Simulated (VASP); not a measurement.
## CeO2 with PBE + U: from relaxation to properties

Aim: relax CeO2 with PBE + U, compute its properties on that cell and hold them against experiment. The steps: magnetic order: ferromagnetic, magnetic order: antiferromagnetic, q = (0, 0, 1/2), magnetic order: antiferromagnetic, q = (1/2, 1/2, 0), the orders side by side, relaxing cell and atoms (PBE + U), second relaxation, density, ELF and potential (PBE + U), band structure (PBE + U), density of states (PBE + U), zone-centre phonons (PBE + U), volume scan with PBE + U, fit for PBE + U, independent-particle dielectric function (PBE + U), optical spectrum (PBE + U), core-level energies (PBE + U) and bands along the symmetry lines (PBE + U + SOC). The start is a cell from a database of measured crystal structures.

Main program and level: VASP 6.6.1; PBE, DFT+U (Ce f 5 eV), spin-polarised from a ferromagnetic start (one magnetic atom a cell); plane waves and PAW (Ce, O), in the first sound run; inputs show where later runs differ.

Experimental background.

“New synchrotron powder diffraction facility for long-duration experiments” (2017, pmc:5294393) reports for CeO2, cubic fluorite, by synchrotron X-ray powder diffraction, refinement (NIST standard powder, 100 micrometre thin sample, 25 keV beam): lattice constant a (cubic a, average of weekly measurements over 17 weeks) 5.41168 ± 2e-05 Å [Average of repeated refinements on a certified reference powder (certified a = 5.41165 …].

“Atomistic and experimental study on thermal conductivity of bulk and porous cerium dioxide” (2019, pmc:6474893) quotes from earlier work for CeO2, fluorite (bulk crystal, 300 K): bulk modulus (bulk modulus, quoted experiment) 204 GPa.

For CeO2, cubic fluorite (pure ceria, literature value), “Phase-Assisted Tailored Conductivity of Doped Ceria Electrolytes to Boost SOFC Performance” (2023, pmc:10450644) quotes earlier work: Raman mode (F2g) 462 cm⁻¹ [literature value quoted for comparison; another report gives 465 cm-1; position depends …].

## (1) Starting point

The structure is cubic, space group Fm-3m (No. 225). Conventional cell: a = 5.407 Å, b = 5.407 Å, c = 5.407 Å, α = 90.00°, β = 90.00°, γ = 90.00°. Nearest to Ce lie 8 O at 2.34 Å. Nearest to O lie 4 Ce at 2.34 Å. Farther neighbours and most contacts between anions are not listed.

## (2) Magnetic order: ferromagnetic

The properties of a magnet depend on its order, so a few collinear patterns are compared first on the cell as listed, beginning with all moments parallel. PBE, the usual starting point, adds the gradient of the density. A Hubbard U penalises fractional filling of the localised shell, which semilocal functionals favour.

INCAR

```
SYSTEM = CeO2
PREC = Accurate
ENCUT = 520
EDIFF = 1E-06
NELM = 150
ISMEAR = 0
SIGMA = 0.05
LREAL = .FALSE.
ALGO = Normal
GGA = PE
NBANDS = 20
ISPIN = 2
MAGMOM = 1 0 0
LDAU = .TRUE.
LDAUTYPE = 2
LDAUL = 3 -1
LDAUU = 5 0
LDAUJ = 0 0
LDAUPRINT = 1
LASPH = .TRUE.
LMAXMIX = 6
AMIX = 0.2
BMIX = 1E-04
AMIX_MAG = 0.8
BMIX_MAG = 1E-04
LORBIT = 11
LWAVE = .FALSE.
LCHARG = .FALSE.
KPAR = 8
ISIF = 2
```

POSCAR

```
CeO2
1.0
    0.0000000000      2.7036500000      2.7036500000
    2.7036500000      0.0000000000      2.7036500000
    2.7036500000      2.7036500000      0.0000000000
Ce O
1 2
Direct
    0.0000000000      0.0000000000      0.0000000000
    0.2500000000      0.2500000000      0.2500000000
    0.7500000000      0.7500000000      0.7500000000
```

KPOINTS

```
Automatic mesh
0
Gamma
7 7 7
0 0 0
```

The projector-augmented-wave data sets are Ce and O (PBE family, release 64).

Command:

```sh
mpirun -np 8 vasp_std
```

What it wrote:

```text
[banner, memory and clock lines left out]
running    8 mpi-ranks, on    1 nodes
 distrk:  each k-point on    1 cores,    8 groups
 distr:  one band on    1 cores,    1 groups

 POSCAR found type information on POSCAR CeO
 POSCAR found :  2 types and       3 ions
|                                                                             |
|           W    W    AA    RRRRR   N    N  II  N    N   GGGG   !!!           |
|           W    W   A  A   R    R  NN   N  II  NN   N  G    G  !!!           |
|           W    W  A    A  R    R  N N  N  II  N N  N  G       !!!           |
|           W WW W  AAAAAA  RRRRR   N  N N  II  N  N N  G  GGG   !            |
|           WW  WW  A    A  R   R   N   NN  II  N   NN  G    G                |
|           W    W  A    A  R    R  N    N  II  N    N   GGGG   !!!           |
|                                                                             |
|     For optimal performance we recommend to set                             |
|       NCORE = 2 up to number-of-cores-per-socket                            |
|     NCORE specifies how many cores store one orbital (NPAR=cpu/NCORE).      |
|     This setting can greatly improve the performance of VASP for DFT.       |
|     The default, NCORE=1 might be grossly inefficient on modern             |
|     multi-core architectures or massively parallel machines. Do your        |
|     Unfortunately you need to use the default for GW and RPA                |
|     calculations (for HF NCORE is supported but not extensively tested      |
|     yet).                                                                   |
|                                                                             |

 LDA part: xc-table for (Slater+PW92), standard interpolation
 POSCAR, INCAR and KPOINTS ok, starting setup
 FFT: planning ... GRIDC
 FFT: planning ... GRID_SOFT
 FFT: planning ... GRID
 WAVECAR not read
 entering main loop
       N       E                     dE             d eps       ncg     rms          rms(c)
DAV:   1     0.251894122893E+03    0.25189E+03   -0.10978E+04  1632   0.155E+03
DAV:   2     0.102580435996E+02   -0.24164E+03   -0.20453E+03  1972   0.292E+02
DAV:   3    -0.294275467924E+02   -0.39686E+02   -0.37428E+02  1892   0.146E+02
DAV:   4    -0.308758328093E+02   -0.14483E+01   -0.14461E+01  2568   0.262E+01
DAV:   5    -0.309519672316E+02   -0.76134E-01   -0.76113E-01  2496   0.465E+00    0.270E+01
DAV:   6    -0.248530036219E+02    0.60990E+01   -0.13395E+01  2484   0.260E+01    0.186E+01
DAV:   7    -0.245071738267E+02    0.34583E+00   -0.68505E+00  2504   0.232E+01    0.760E+00
DAV:   8    -0.247197425732E+02   -0.21257E+00   -0.53418E+00  2400   0.321E+01    0.138E+01
DAV:   9    -0.244655254697E+02    0.25422E+00   -0.49545E-01  2400   0.705E+00    0.377E+00
DAV:  10    -0.242551010750E+02    0.21042E+00   -0.11713E+00  2440   0.999E+00    0.116E+00
DAV:  11    -0.242607748236E+02   -0.56737E-02   -0.78841E-02  2024   0.196E+00    0.859E-01
DAV:  12    -0.242635885403E+02   -0.28137E-02   -0.78213E-03  2820   0.424E-01    0.101E+00
DAV:  13    -0.242651486199E+02   -0.15601E-02   -0.41659E-04  2280   0.203E-01    0.103E+00
DAV:  14    -0.242554577844E+02    0.96908E-02   -0.40434E-02  2436   0.225E+00    0.116E-01
DAV:  15    -0.242555757038E+02   -0.11792E-03   -0.25334E-03  1856   0.385E-01    0.623E-02
DAV:  16    -0.242555534931E+02    0.22211E-04   -0.28423E-04  2880   0.141E-01    0.487E-02
DAV:  17    -0.242555548077E+02   -0.13147E-05   -0.28186E-05  2484   0.588E-02    0.467E-02
DAV:  18    -0.242555646300E+02   -0.98223E-05   -0.11404E-05  2624   0.341E-02    0.456E-02
DAV:  19    -0.242555560543E+02    0.85758E-05   -0.12610E-05  2276   0.449E-02    0.196E-02
DAV:  20    -0.242555541253E+02    0.19289E-05   -0.86058E-06  2392   0.344E-02    0.291E-03
DAV:  21    -0.242555542599E+02   -0.13457E-06   -0.49469E-07   980   0.620E-03
   1 F= -.24255554E+02 E0= -.24255554E+02  d E =-.988461E-19  mag=    -0.0000
```

It took 17 s on 8 MPI ranks of Intel Xeon 6975P-C (Granite Rapids), shared host; peak memory 1.7 GiB.

Lines that name or quote the potential files are left out of all logs, and their timing lines are given in words.

From OUTCAR (step 2):

```text
ion  position               nearest neighbor table
   1  0.000  0.000  0.000-   3 2.34   3 2.34   3 2.34   2 2.34   3 2.34   2 2.34   2 2.34   2 2.34

  LATTYP: Found a face centered cubic cell.
 ALAT       =     5.4073000000

 Subroutine GETGRP returns: Found 48 space group operations
 (whereof 48 operations were pure point group operations)

The static configuration has the point symmetry O_h .

 Found     20 irreducible k-points:

   k-points           NKPTS =     20   k-points in BZ     NKDIM =     20   number of bands    NBANDS=     20

   dimension x,y,z NGX =    28 NGY =   28 NGZ =   28
   dimension x,y,z NGXF=    56 NGYF=   56 NGZF=   56

   ENCUT  =  520.0 eV  38.22 Ry    6.18 a.u.   7.11  7.11  7.11*2*pi/ulx,y,z

   NELECT =      24.0000    total number of electrons

 k-points in reciprocal lattice and weights: Automatic mesh
   0.00000000  0.00000000  0.00000000       0.003
   0.14285714  0.00000000  0.00000000       0.023
   0.28571429  0.00000000  0.00000000       0.023
   0.42857143  0.00000000  0.00000000       0.023
   0.14285714  0.14285714  0.00000000       0.017
   0.28571429  0.14285714  0.00000000       0.070
   0.42857143  0.14285714  0.00000000       0.070
  -0.42857143  0.14285714  0.00000000       0.070
  -0.28571429  0.14285714  0.00000000       0.070
[...]
-0.42857143  0.42857143  0.14285714       0.070
  -0.28571429  0.42857143  0.14285714       0.070

atom =   1  type =  1  l = 3

 onsite density matrix

spin component  1

  0.0402  0.0000  0.0102 -0.0000  0.0000  0.0000 -0.0000
  0.0000  0.1404  0.0000 -0.0000 -0.0000  0.0000  0.0000
  0.0102  0.0000  0.0349  0.0000  0.0000 -0.0000  0.0000
 -0.0000 -0.0000  0.0000  0.0481 -0.0000 -0.0000  0.0000
  0.0000 -0.0000  0.0000 -0.0000  0.0349  0.0000 -0.0102
  0.0000  0.0000 -0.0000 -0.0000  0.0000  0.0270  0.0000
 -0.0000  0.0000  0.0000  0.0000 -0.0102  0.0000  0.0402

spin component  2

 occupancies and eigenvectors

  o =  0.0270  v = -0.0010 -0.0000  0.0013 -0.0000 -0.0025  1.0000 -0.0020  0.0000  0.0000  0.0000  0.0000  0.0000  0.0000  0.0000      0.0000  0.0000  0.0000  0.0000  0.0000  0.0000  0.0000  0.0000  0.0000  0.0000  0.0000  0.0000  0.0000  0.0000
  o =  0.0270  v = -0.6123  0.0000  0.7905 -0.0000 -0.0105 -0.0017 -0.0081  0.0000  0.0000  0.0000  0.0000  0.0000  0.0000  0.0000      0.0000  0.0000  0.0000  0.0000  0.0000  0.0000  0.0000  0.0000  0.0000  0.0000  0.0000  0.0000  0.0000  0.0000
  o =  0.0270  v = -0.0081  0.0000  0.0105 -0.0000  0.7905  0.0032  0.6123  0.0000  0.0000  0.0000  0.0000  0.0000  0.0000  0.0000      0.0000  0.0000  0.0000  0.0000  0.0000  0.0000  0.0000  0.0000  0.0000  0.0000  0.0000  0.0000  0.0000  0.0000
  o =  0.0270  v =  0.0000  0.0000  0.0000  0.0000  0.0000  0.0000  0.0000 -0.0006 -0.0000  0.0008 -0.0000 -0.0037  1.0000 -0.0029      0.0000  0.0000  0.0000  0.0000  0.0000  0.0000  0.0000  0.0000  0.0000  0.0000  0.0000  0.0000  0.0000  0.0000
  o =  0.0270  v =  0.0000  0.0000  0.0000  0.0000  0.0000  0.0000  0.0000  0.6123  0.0000 -0.7905  0.0000  0.0091  0.0011  0.0071      0.0000  0.0000  0.0000  0.0000  0.0000  0.0000  0.0000  0.0000  0.0000  0.0000  0.0000  0.0000  0.0000  0.0000
  o =  0.0270  v =  0.0000  0.0000  0.0000  0.0000  0.0000  0.0000  0.0000  0.0071 -0.0000 -0.0091 -0.0000 -0.7905 -0.0047 -0.6123      0.0000  0.0000  0.0000  0.0000  0.0000  0.0000  0.0000  0.0000  0.0000  0.0000  0.0000  0.0000  0.0000  0.0000
  o =  0.0481  v =  0.0004 -0.0000  0.0003 -1.0000 -0.0044 -0.0000  0.0057  0.0000  0.0000  0.0000  0.0000  0.0000  0.0000  0.0000      0.0000  0.0000  0.0000  0.0000  0.0000  0.0000  0.0000  0.0000  0.0000  0.0000  0.0000  0.0000  0.0000  0.0000
  o =  0.0481  v = -0.0006  0.0000 -0.0005 -0.0072  0.6124  0.0000 -0.7905  0.0000  0.0000  0.0000  0.0000  0.0000  0.0000  0.0000      0.0000  0.0000  0.0000  0.0000  0.0000  0.0000  0.0000  0.0000  0.0000  0.0000  0.0000  0.0000  0.0000  0.0000
  o =  0.0481  v =  0.7906 -0.0000  0.6124  0.0004  0.0005 -0.0000 -0.0006  0.0000  0.0000  0.0000  0.0000  0.0000  0.0000  0.0000      0.0000  0.0000  0.0000  0.0000  0.0000  0.0000  0.0000  0.0000  0.0000  0.0000  0.0000  0.0000  0.0000  0.0000
  o =  0.0481  v =  0.0000  0.0000  0.0000  0.0000  0.0000  0.0000  0.0000  0.0003 -0.0000  0.0003 -1.0000  0.0004 -0.0000 -0.0005      0.0000  0.0000  0.0000  0.0000  0.0000  0.0000  0.0000  0.0000  0.0000  0.0000  0.0000  0.0000  0.0000  0.0000
  o =  0.0481  v =  0.0000  0.0000  0.0000  0.0000  0.0000  0.0000  0.0000 -0.0020  0.0000 -0.0015  0.0007  0.6124  0.0000 -0.7906      0.0000  0.0000  0.0000  0.0000  0.0000  0.0000  0.0000  0.0000  0.0000  0.0000  0.0000  0.0000  0.0000  0.0000
  o =  0.0481  v =  0.0000  0.0000  0.0000  0.0000  0.0000  0.0000  0.0000  0.7906 -0.0000  0.6124  0.0004  0.0015 -0.0000 -0.0020      0.0000  0.0000  0.0000  0.0000  0.0000  0.0000  0.0000  0.0000  0.0000  0.0000  0.0000  0.0000  0.0000  0.0000
  o =  0.1404  v =  0.0000 -1.0000  0.0000  0.0000  0.0000 -0.0000 -0.0000  0.0000  0.0000  0.0000  0.0000  0.0000  0.0000  0.0000      0.0000  0.0000  0.0000  0.0000  0.0000  0.0000  0.0000  0.0000  0.0000  0.0000  0.0000  0.0000  0.0000  0.0000
  o =  0.1404  v =  0.0000  0.0000  0.0000  0.0000  0.0000  0.0000  0.0000 -0.0000 -1.0000 -0.0000  0.0000  0.0000  0.0000 -0.0000      0.0000  0.0000  0.0000  0.0000  0.0000  0.0000  0.0000  0.0000  0.0000  0.0000  0.0000  0.0000  0.0000  0.0000

 average (electrostatic) potential at core
       1 -78.4456       2 -67.5762       3 -67.5762

 E-fermi :   5.9672

 spin component 1
 k-point     1 :       0.0000    0.0000    0.0000
  band No.  band energies     occupation
    ...
      8       1.6234      1.00000
      9       1.6234      1.00000
     10       5.2085      1.00000
     11       5.2085      1.00000
     12       5.2085      1.00000
     13       8.3475      0.00000
     14       8.6618      0.00000
     15       8.6618      0.00000
     16       8.6618      0.00000
     17       9.0696      0.00000
    ...

 k-point     2 :       0.1429    0.0000    0.0000
  band No.  band energies     occupation
    ...
      8       1.8159      1.00000
      9       2.1509      1.00000
     10       4.9840      1.00000
     11       5.0944      1.00000
     12       5.0944      1.00000
     13       8.3693      0.00000
     14       8.6299      0.00000
     15       8.6299      0.00000
     16       8.6635      0.00000
     17       8.9173      0.00000
    ...

 k-point     3 :       0.2857    0.0000    0.0000
  band No.  band energies     occupation
    ...
      8       2.2197      1.00000
      9       3.3053      1.00000
     10       4.6189      1.00000
     11       4.9313      1.00000
     12       4.9313      1.00000
     13       8.3917      0.00000
     14       8.5356      0.00000
     15       8.5356      0.00000
     16       8.6526      0.00000
     17       8.6675      0.00000
    ...

 k-point     4 :       0.4286    0.0000    0.0000
  band No.  band energies     occupation
    ...
      8       2.4828      1.00000
      9       4.1844      1.00000
     10       4.4427      1.00000
     11       4.9330      1.00000
     12       4.9330      1.00000
     13       8.1736      0.00000
     14       8.4742      0.00000
     15       8.4742      0.00000
     16       8.6706      0.00000
     17       8.7009      0.00000
    ...

 k-point     5 :       0.1429    0.1429    0.0000
  band No.  band energies     occupation
    ...
      8       1.9583      1.00000
      9       2.2148      1.00000
     10       4.3366      1.00000
     11       5.3420      1.00000
     12       5.3420      1.00000
     13       8.3799      0.00000
     14       8.5884      0.00000
     15       8.6667      0.00000
     16       8.6667      0.00000
     17       8.8133      0.00000
    ...

 k-point     6 :       0.2857    0.1429    0.0000
  band No.  band energies     occupation
    ...
      8       2.3661      1.00000
      9       3.1479      1.00000
     10       3.7349      1.00000
     11       5.3038      1.00000
     12       5.3279      1.00000
     13       8.4359      0.00000
     14       8.5066      0.00000
     15       8.5809      0.00000
     16       8.6606      0.00000
     17       8.7673      0.00000
    ...

  Total        2.6068381      2.6068381      2.6068381      0.0000000      0.0000000      0.0000000
  in kB      105.6679391    105.6679391    105.6679391      0.0000000      0.0000000      0.0000000
  external PRESSURE =     105.6679391 kB  Pullay stress =       0.0000000 kB

  energy-cutoff  :      520.00
  volume of cell :       39.53
      direct lattice vectors                 reciprocal lattice vectors
     0.000000000  2.703650000  2.703650000    -0.184935180  0.184935180  0.184935180
     2.703650000  0.000000000  2.703650000     0.184935180 -0.184935180  0.184935180
     2.703650000  2.703650000  0.000000000     0.184935180  0.184935180 -0.184935180

 POSITION                                       TOTAL-FORCE (eV/Angst)
 -----------------------------------------------------------------------------------
      0.00000      0.00000      0.00000        -0.000000     -0.000000      0.000000
      1.35183      1.35183      1.35183        -0.000000     -0.000000      0.000000
      4.05548      4.05548      4.05548         0.000000      0.000000     -0.000000
 -----------------------------------------------------------------------------------
    total drift:                                0.000000      0.000000      0.000000

  FREE ENERGIE OF THE ION-ELECTRON SYSTEM (eV)
  ---------------------------------------------------
  free  energy   TOTEN  =       -24.2555542599 eV

  energy  without entropy=      -24.2555542599  energy(sigma->0) =      -24.25555426

 total charge
# of ion       s       p       d       f       tot
--------------------------------------------------
    1        2.016   5.825   0.976   0.720   9.538
    2        1.574   3.470   0.000   0.000   5.044
    3        1.574   3.470   0.000   0.000   5.044
--------------------------------------------------
tot          5.165  12.766   0.976   0.720  19.626

 magnetization (x)
# of ion       s       p       d       f       tot
--------------------------------------------------
    1       -0.000   0.000  -0.000  -0.000  -0.000
    2        0.000   0.000   0.000   0.000   0.000
    3        0.000   0.000   0.000   0.000   0.000
--------------------------------------------------
tot         -0.000   0.000  -0.000  -0.000   0.000

[... 6 further parts left out ...]
```

The gap is read on the k-mesh alone, so it is an upper bound where the band edges lie off the mesh. DFT+U on an f shell has many metastable occupations, and no search among them was made. At this level the cell is under a pressure of 10.6 GPa, so at these settings it is away from equilibrium.

This step gave:

* SCF cycles: 21
* electrons: 24
* bands: 20
* irreducible k-points: 20
* symmetry operations: 48
* free energy (TOTEN): -24.26 eV
* Fermi energy: 5.967 eV
* pressure: 10.57 GPa
* metallic: no
* valence top at k: -0.2857, 0.2857, 0
* conduction bottom at k: -0.4286, 0.1429, 0
* least direct gap at k: -0.2857, 0.2857, 0
* gap on the k-mesh: 2.508 eV
* least direct gap on the k-mesh: 2.622 eV

The spin moment in the PAW sphere vanishes on all atoms.

The moments fall under 0.1 μB, and the mesh shows a gap of 2.51 eV.

(Part 1 of 14 ends here.)

[Lines on the potential files, build, host, timing and source positions are cut from VASP's logs without a mark.]

[Logs are printed without paths, hosts, clocks, repeated set-up lines and the standing remarks that a program may print on its own settings, such as how far it seeks lower states.]

[Hosts, paths, dates, database ids (printed as entryN), source tags and the programs' standing remarks are cut or masked in the printed files.]

[A measured line is paired with the nearest computed mode of its activity, which favours agreement.]

[In band tables of VASP the shares of atoms and orbitals are scaled to a sum of 1 inside the atoms' spheres.]
